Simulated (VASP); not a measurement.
## Lattice of HgBr2 across functionals

Which functional gives the lattice of HgBr2 as experiment finds it, and is a dearer one worth its cost? The levels: PBEsol, LDA, PBE and r2SCAN. LASPH is on for some levels and off for others; the table marks which. The start is a cell from a database of measured crystal structures.

Program: VASP 6.6.1. Level of theory: PBEsol; plane waves and PAW (Hg, Br), in the first sound run; inputs show where later runs differ. Results are calculated unless marked as measured.

Report form: the programs' logs are mostly left out.

## Step 1: The starting structure

Before any relaxation, the start is as follows. It takes space group Cmc2_1 (No. 36, orthorhombic). Conventional cell: a = 4.628 Å, b = 6.802 Å, c = 12.476 Å, α = 90.00°, β = 90.00°, γ = 90.00°. Nearest to Hg lie 2 Br at 2.44 Å. Nearest to Br lie 1 Hg at 2.44 Å. Nearest to Br lie 1 Hg at 2.44 Å. Farther neighbours and most contacts between anions are not listed.

As a file:

```cif
data_structure
_symmetry_space_group_name_H-M 'Cmc2_1'
_symmetry_Int_Tables_number 36
_cell_length_a 4.6280
_cell_length_b 6.8020
_cell_length_c 12.4760
_cell_angle_alpha 90.000
_cell_angle_beta 90.000
_cell_angle_gamma 90.000
_cell_volume 392.74
loop_
_atom_site_label
_atom_site_type_symbol
_atom_site_symmetry_multiplicity
_atom_site_Wyckoff_symbol
_atom_site_fract_x
_atom_site_fract_y
_atom_site_fract_z
_atom_site_occupancy
Hg1 Hg 4 a 0.50000 0.33130 0.50410 1
Br1 Br 4 a 0.50000 0.59940 0.63460 1
Br2 Br 4 a 0.50000 0.93630 0.87330 1
```

## Step 2: Relaxation with PBEsol

Properties are meant for the cell that this level of theory prefers, so cell and atoms are relaxed first (ISIF = 3) until forces and stress are small; EDIFFG sets the threshold. PBEsol restores the gradient expansion of exchange and is tuned for the cells of solids.

The input, INCAR:

```
SYSTEM = HgBr2
PREC = Accurate
ENCUT = 520
EDIFF = 1E-06
NELM = 100
ISMEAR = -1
SIGMA = 0.05
LREAL = .FALSE.
ALGO = Normal
GGA = PS
NBANDS = 32
LORBIT = 11
LWAVE = .FALSE.
LCHARG = .FALSE.
KPAR = 2
IBRION = 2
NSW = 60
ISIF = 3
EDIFFG = -0.01
```

The input, POSCAR:

```
HgBr2
1.0
    2.3140000000     -3.4010000000      0.0000000000
    2.3140000000      3.4010000000      0.0000000000
    0.0000000000      0.0000000000     12.4760000000
Hg Br
2 4
Direct
    0.8313000000      0.1687000000      0.4959000000
    0.1687000000      0.8313000000      0.9959000000
    0.0994000000      0.9006000000      0.3654000000
    0.9006000000      0.0994000000      0.8654000000
    0.4363000000      0.5637000000      0.1267000000
    0.5637000000      0.4363000000      0.6267000000
```

The input, KPOINTS:

```
Automatic mesh
0
Gamma
6 6 2
0 0 0
```

PAW data sets: Hg and Br (PBE family, release 64).

Launch:

```
mpirun -np 2 vasp_std
```

The job ended after 14 min (2 MPI ranks of AMD EPYC 7R43, shared host; peak memory 0.76 GiB).

The gap is read on the k-mesh alone, so it is an upper bound where the band edges lie off the mesh. The PAW data sets were made with PBE, which is usual practice but a small mismatch for other functionals. The run keeps the 4 symmetry operations of its start, so it cannot find a distortion of lower symmetry.

Step by step:

```
step  energy less that of the first step (eV)  largest force (eV/Å)  pressure (GPa)  volume (Å³)
   1                                   0.0000                0.2843            0.76       196.37
   2                                  -0.0096                0.1518           -0.68       200.80
   3                                  -0.0147                0.0866           -0.17       199.13
   4                                  -0.0173                0.0830           -0.16       198.45
   5                                  -0.0241                0.0710           -0.10       196.42
   6                                  -0.0312                0.0547            0.07       192.34
   7                                  -0.0315                0.0553            0.14       191.13
   8                                  -0.0306                0.1043           -0.37       191.99
   9                                  -0.0323                0.0323           -0.06       191.48
  10                                  -0.0343                0.0300           -0.01       191.03
  11                                  -0.0352                0.0288            0.10       190.43
  12                                  -0.0357                0.0667           -0.14       191.70
  13                                  -0.0358                0.0485           -0.07       191.33
  14                                  -0.0366                0.0403           -0.05       191.58
  15                                  -0.0380                0.0224            0.03       192.32
  16                                  -0.0375                0.0506            0.19       193.80
  17                                  -0.0384                0.0247            0.09       192.96
  18                                  -0.0384                0.0376           -0.10       194.39
  19                                  -0.0386                0.0111           -0.02       193.72
  20                                  -0.0388                0.0069            0.01       193.76
```

```
conventional cell, symmetrised  before   after  change
                         a (Å)   4.628   4.487  -3.0 %
                         b (Å)   6.802   6.794  -0.1 %
                         c (Å)  12.476  12.713  +1.9 %
              volume (Å³/atom)   32.73   32.29  -1.3 %
```

The atoms that moved most (Å, as changes of fractional coordinates times the final cell):

```
atom     dx      dy      dz  length
 Br4  0.000   0.144   0.058   0.155
 Br3  0.000  -0.144   0.058   0.155
 Br6  0.000   0.081  -0.058   0.100
 Br5  0.000  -0.081  -0.058   0.100
 Hg1  0.000  -0.031  -0.001   0.031
 Hg2  0.000   0.031  -0.001   0.031
```

Final coordinates:

```xyz
6
Lattice="2.2435 -3.3968 0.0000 2.2435 3.3968 0.0000 0.0000 0.0000 12.7125" Properties=species:S:1:pos:R:3 pbc="T T T"
Hg    2.2435   -2.2813    6.3032
Hg    2.2435    2.2813   12.6595
Br    2.2435    2.5774    4.7036
Br    2.2435   -2.5774   11.0598
Br    2.2435    0.3516    1.5531
Br    2.2435   -0.3516    7.9094
```

This step gave:

- electrons: 52
- bands: 32
- irreducible k-points: 26
- symmetry operations: 4
- free energy (TOTEN): -11.15 eV
- Fermi energy: 0.4924 eV
- pressure: 0.008737 GPa
- metallic: no
- valence top at k: 0, 0, 0.5
- conduction bottom at k: 0, 0, 0
- least direct gap at k: 0, 0, 0
- SCF cycles over all ionic steps: 154
- gap on the k-mesh: 2.111 eV
- least direct gap on the k-mesh: 2.141 eV

It ends with a largest force of 0.007 eV/Å and a pressure of 0.01 GPa. The volume lies -1.3 % from that of the database's start, which holds the thermal and zero-point expansion of its experiment. The conventional cell has a = 4.487, b = 6.794 and c = 12.713 Å.

## Step 3: Relaxation with LDA

This step: LDA; plane waves and PAW (Hg, Br) (VASP 6.6.1).

LDA, the lowest rung, knows the local density alone.

Edit INCAR of step 2 so:

```diff
@@ -9,3 +9,3 @@
 ALGO = Normal
-GGA = PS
+GGA = CA
 NBANDS = 32
```

POSCAR is that of step 2.

KPOINTS is that of step 2.

Launch:

```
mpirun -np 2 vasp_std
```

It took 17 min on 2 MPI ranks; peak memory 0.67 GiB; 33 min of CPU time.

The PAW data sets were made with PBE, though LDA sets exist; this is a small mismatch. After so large a change of volume the plane waves of the start cell no longer fit, so the final stress carries a basis-set error.

Relaxation path (22 of 31):

```
step  energy less that of the first step (eV)  largest force (eV/Å)  pressure (GPa)  volume (Å³)
   1                                   0.0000                0.2090           -0.72       196.37
   2                                  -0.0304                0.2633           -0.35       192.20
   4                                  -0.0907                0.4090            0.92       179.42
   5                                  -0.1220                0.2651            0.55       177.03
   7                                  -0.1463                0.0819            0.02       171.89
   8                                  -0.1467                0.0799            0.01       171.92
  10                                  -0.1499                0.0621           -0.02       172.12
  11                                  -0.1532                0.0774           -0.06       172.40
  12                                  -0.1563                0.1515           -0.15       172.92
  14                                  -0.1588                0.0691           -0.03       172.51
  15                                  -0.1586                0.1079            0.18       171.89
  17                                  -0.1598                0.0533            0.02       172.30
  18                                  -0.1604                0.0671           -0.14       172.54
  20                                  -0.1624                0.0246           -0.04       171.78
  21                                  -0.1627                0.0804            0.13       170.64
  22                                  -0.1630                0.0519            0.07       171.07
  24                                  -0.1636                0.0283           -0.05       170.88
  25                                  -0.1638                0.0138            0.03       170.61
  27                                  -0.1640                0.0168            0.00       170.58
  28                                  -0.1643                0.0291           -0.10       170.70
  30                                  -0.1646                0.0103           -0.02       170.34
  31                                  -0.1646                0.0097           -0.01       170.33
```

```
conventional cell, symmetrised  before   after   change
                         a (Å)   4.628   4.209   -9.1 %
                         b (Å)   6.802   6.771   -0.5 %
                         c (Å)  12.476  11.954   -4.2 %
              volume (Å³/atom)   32.73   28.39  -13.3 %
```

The atoms that moved most (Å, as changes of fractional coordinates times the final cell):

```
atom     dx      dy      dz  length
 Br3  0.000  -0.267  -0.018   0.267
 Br4  0.000   0.267  -0.018   0.267
 Br6  0.000   0.161   0.019   0.162
 Br5  0.000  -0.161   0.019   0.162
 Hg2  0.000   0.053  -0.001   0.053
 Hg1  0.000  -0.053  -0.001   0.053
```

Final coordinates:

```xyz
6
Lattice="2.1045 -3.3853 0.0000 2.1045 3.3853 0.0000 0.0000 0.0000 11.9539" Properties=species:S:1:pos:R:3 pbc="T T T"
Hg    2.1045   -2.2966    5.9267
Hg    2.1045    2.2966   11.9036
Br    2.1045    2.4457    4.3504
Br    2.1045   -2.4457   10.3273
Br    2.1045    0.2702    1.5334
Br    2.1045   -0.2702    7.5103
```

This step gave:

```
free energy (TOTEN)             : -13.08 eV
Fermi energy                    : 1.195 eV
pressure                        : -0.01405 GPa
valence top at k                : -0.3333, 0.3333, 0
SCF cycles over all ionic steps : 200
gap on the k-mesh               : 1.518 eV
least direct gap on the k-mesh  : 1.599 eV
```

It ends at 28.39 Å³/atom, -13.3 % from the start, with -0.01 GPa left. The conventional cell has a = 4.209, b = 6.771 and c = 11.954 Å. That is far more than a functional's usual error.

## Step 4: Relaxation with PBE

This step: PBE; plane waves and PAW (Hg, Br) (VASP 6.6.1).

PBE, the usual starting point, adds the gradient of the density.

Edit INCAR of step 3 so:

```diff
@@ -9,3 +9,3 @@
 ALGO = Normal
-GGA = CA
+GGA = PE
 NBANDS = 32
```

POSCAR is that of step 3.

KPOINTS is that of step 3.

Launch:

```
mpirun -np 2 vasp_std
```

Wall time 17 min (2 MPI ranks); peak memory 0.76 GiB; 34 min of CPU time.

Relaxation path (22 of 27):

```
step  energy less that of the first step (eV)  largest force (eV/Å)  pressure (GPa)  volume (Å³)
   1                                   0.0000                0.5553            3.01       196.37
   2                                  -0.0879                0.4877           -1.02       214.36
   3                                  -0.1253                0.1661            0.21       207.53
   5                                  -0.1537                0.1117            0.14       214.27
   6                                  -0.1767                0.0165            0.15       224.58
   7                                  -0.1634                0.2511            0.44       245.89
   8                                  -0.1804                0.0728            0.22       231.82
  10                                  -0.1822                0.0186           -0.03       234.41
  11                                  -0.1844                0.0170           -0.02       235.47
  12                                  -0.1860                0.0212            0.01       237.39
  13                                  -0.1860                0.0216            0.01       237.53
  15                                  -0.1864                0.0462           -0.10       238.28
  16                                  -0.1865                0.0451           -0.09       238.28
  17                                  -0.1870                0.0410           -0.08       238.28
  18                                  -0.1877                0.0329           -0.06       238.28
  20                                  -0.1878                0.0331            0.13       238.15
  21                                  -0.1887                0.0174            0.04       238.24
  22                                  -0.1889                0.0203            0.00       238.67
  23                                  -0.1889                0.0228           -0.02       238.78
  25                                  -0.1892                0.0099            0.03       239.03
  26                                  -0.1893                0.0121           -0.02       239.59
  27                                  -0.1893                0.0098            0.00       239.49
```

```
conventional cell, symmetrised  before   after   change
                         a (Å)   4.628   5.005   +8.1 %
                         b (Å)   6.802   7.024   +3.3 %
                         c (Å)  12.476  13.624   +9.2 %
              volume (Å³/atom)   32.73   39.92  +22.0 %
```

The atoms that moved most (Å, as changes of fractional coordinates times the final cell):

```
atom     dx      dy      dz  length
 Br6  0.000  -0.028  -0.144   0.146
 Br5  0.000   0.028  -0.144   0.146
 Br4  0.000  -0.003   0.139   0.139
 Br3  0.000   0.003   0.139   0.139
 Hg1  0.000  -0.019   0.004   0.019
 Hg2  0.000   0.019   0.004   0.019
```

Final coordinates:

```xyz
6
Lattice="2.5025 -3.5122 0.0000 2.5025 3.5122 0.0000 0.0000 0.0000 13.6241" Properties=species:S:1:pos:R:3 pbc="T T T"
Hg    2.5025   -2.3459    6.7604
Hg    2.5025    2.3459   13.5724
Br    2.5025    2.8174    5.1176
Br    2.5025   -2.8174   11.9296
Br    2.5025    0.4759    1.5826
Br    2.5025   -0.4759    8.3947
```

It ends at 39.92 Å³/atom, +22.0 % from the start, with 0.00 GPa left. The conventional cell has a = 5.005, b = 7.024 and c = 13.624 Å. That is far more than a functional's usual error.

## Step 5: Relaxation with r2SCAN

This step: r2SCAN; plane waves and PAW (Hg, Br) (VASP 6.6.1).

r2SCAN adds the kinetic-energy density, costs more than a GGA and is run with LASPH.

Edit INCAR of step 4 so:

```diff
@@ -9,3 +9,4 @@
 ALGO = Normal
-GGA = PE
+METAGGA = R2SCAN
+LASPH = .TRUE.
 NBANDS = 32
```

POSCAR is that of step 4.

KPOINTS is that of step 4.

Launch:

```
mpirun -np 2 vasp_std
```

Wall time 58 min (2 MPI ranks); peak memory 0.75 GiB.

Relaxation path (22 of 24):

```
step  energy less that of the first step (eV)  largest force (eV/Å)  pressure (GPa)  volume (Å³)
   1                                   0.0000                0.3878            1.71       196.37
   2                                  -0.0209                0.3295           -0.99       206.43
   3                                  -0.0425                0.0633            0.05       202.09
   4                                  -0.0425                0.0571            0.08       201.97
   5                                  -0.0432                0.0523            0.07       202.30
   6                                  -0.0450                0.0401            0.06       203.27
   8                                  -0.0474                0.0163            0.02       206.18
   9                                  -0.0480                0.0351           -0.08       206.90
  10                                  -0.0481                0.0532           -0.12       207.17
  11                                  -0.0483                0.0473           -0.10       207.19
  12                                  -0.0488                0.0340           -0.05       207.23
  13                                  -0.0489                0.0301            0.05       207.29
  14                                  -0.0490                0.0254            0.00       207.26
  15                                  -0.0491                0.0169           -0.01       207.26
  16                                  -0.0491                0.0159           -0.01       207.26
  17                                  -0.0491                0.0160           -0.01       207.21
  19                                  -0.0493                0.0109            0.00       206.81
  20                                  -0.0493                0.0118            0.00       206.79
  21                                  -0.0493                0.0128            0.00       206.78
  22                                  -0.0493                0.0130            0.00       206.76
  23                                  -0.0494                0.0117            0.01       206.70
  24                                  -0.0494                0.0094            0.02       206.57
```

```
conventional cell, symmetrised  before   after  change
                         a (Å)   4.628   4.661  +0.7 %
                         b (Å)   6.802   6.891  +1.3 %
                         c (Å)  12.476  12.863  +3.1 %
              volume (Å³/atom)   32.73   34.43  +5.2 %
```

The atoms that moved most (Å, as changes of fractional coordinates times the final cell):

```
atom     dx      dy      dz  length
 Br4  0.000   0.035   0.041   0.054
 Br3  0.000  -0.035   0.041   0.054
 Br5  0.000  -0.015  -0.043   0.045
 Br6  0.000   0.015  -0.043   0.045
 Hg1  0.000  -0.012   0.001   0.012
 Hg2  0.000   0.012   0.001   0.012
```

Final coordinates:

```
Hg Br
1.0
     2.33050   -3.44539    0.00000
     2.33050    3.44539    0.00000
     0.00000    0.00000   12.86323
Hg Br
2 4
Direct
  0.83307 0.16693 0.49598
  0.16693 0.83307 0.99598
  0.10446 0.89554 0.36862
  0.89554 0.10446 0.86862
  0.43850 0.56150 0.12339
  0.56150 0.43850 0.62339
```

It ends at 34.43 Å³/atom, +5.2 % from the start, with 0.02 GPa left. The conventional cell has a = 4.661, b = 6.891 and c = 12.863 Å.

## Step 6: The cells as a table

This step: relaxed cells at several levels; plane waves and PAW (VASP 6.6.1).

This step runs nothing: it gathers the runs above.

Lengths are those of the conventional cell; cost is the wall time of each run, as given at its step, times its ranks, without the set-up around it; LASPH differs between rows, which moves results and costs too. Results by level, by row:

```
 level  volume (Å³/atom)  change from the start (%)  a (Å)  b (Å)  c (Å)  cost (core minutes)  LASPH
PBEsol             32.29                       -1.3  4.487  6.794  12.71                 27.3    off
   LDA             28.39                      -13.3  4.209  6.771  11.95                 33.3    off
   PBE             39.92                         22  5.005  7.024  13.62                 33.6    off
r2SCAN             34.43                        5.2  4.661  6.891  12.86                  116     on
```

## Step 7: Outcome

| Quantity | Value |
| --- | --- |
| volume, PBEsol | 32.29 Å³/atom |
| volume, LDA | 28.39 Å³/atom |
| volume, PBE | 39.92 Å³/atom |
| volume, r2SCAN | 34.43 Å³/atom |

What this shows: For HgBr2 the levels give volumes between 28.39 Å³/atom (LDA) and 39.92 Å³/atom (PBE), a spread of 40.6 %, while the cost of the finished runs spans a factor of 4.2. Against the volume of the start, a cell from experiment, PBEsol comes nearest (-1.3 %) and PBE lies farthest (+22.0 %); thermal expansion is in that cell alone. Within 2 % of it: PBEsol. The costs hold the number of ionic steps as well as the price of the functional. Against the listed lengths the levels give a from -9.1 % to +8.1 %, b from -0.5 % to +3.3 % and c from -4.2 % to +9.2 %. Within 0.02 Å all end in space group Cmc2_1; the runs can't lower the symmetry of the start. Spin-orbit coupling is left out. LASPH is on for some levels and off for others, so differences between them are not the functional's alone. Each is a single relaxation on the plane waves of the start cell, so larger changes of volume carry a basis-set error that was not tested here. Zero-point and thermal expansion are not included.

[Lines on the potential files, build, host, timing and source positions are cut from VASP's logs without a mark.]

[Logs are printed without paths, hosts, clocks, repeated set-up lines and the standing remarks that a program may print on its own settings, such as how far it seeks lower states.]

[Hosts, paths, dates, database ids (printed as entryN), source tags and the programs' standing remarks are cut or masked in the printed files.]

[A measured line is paired with the nearest computed mode of its activity, which favours agreement.]

[In band tables of VASP the shares of atoms and orbitals are scaled to a sum of 1 inside the atoms' spheres.]
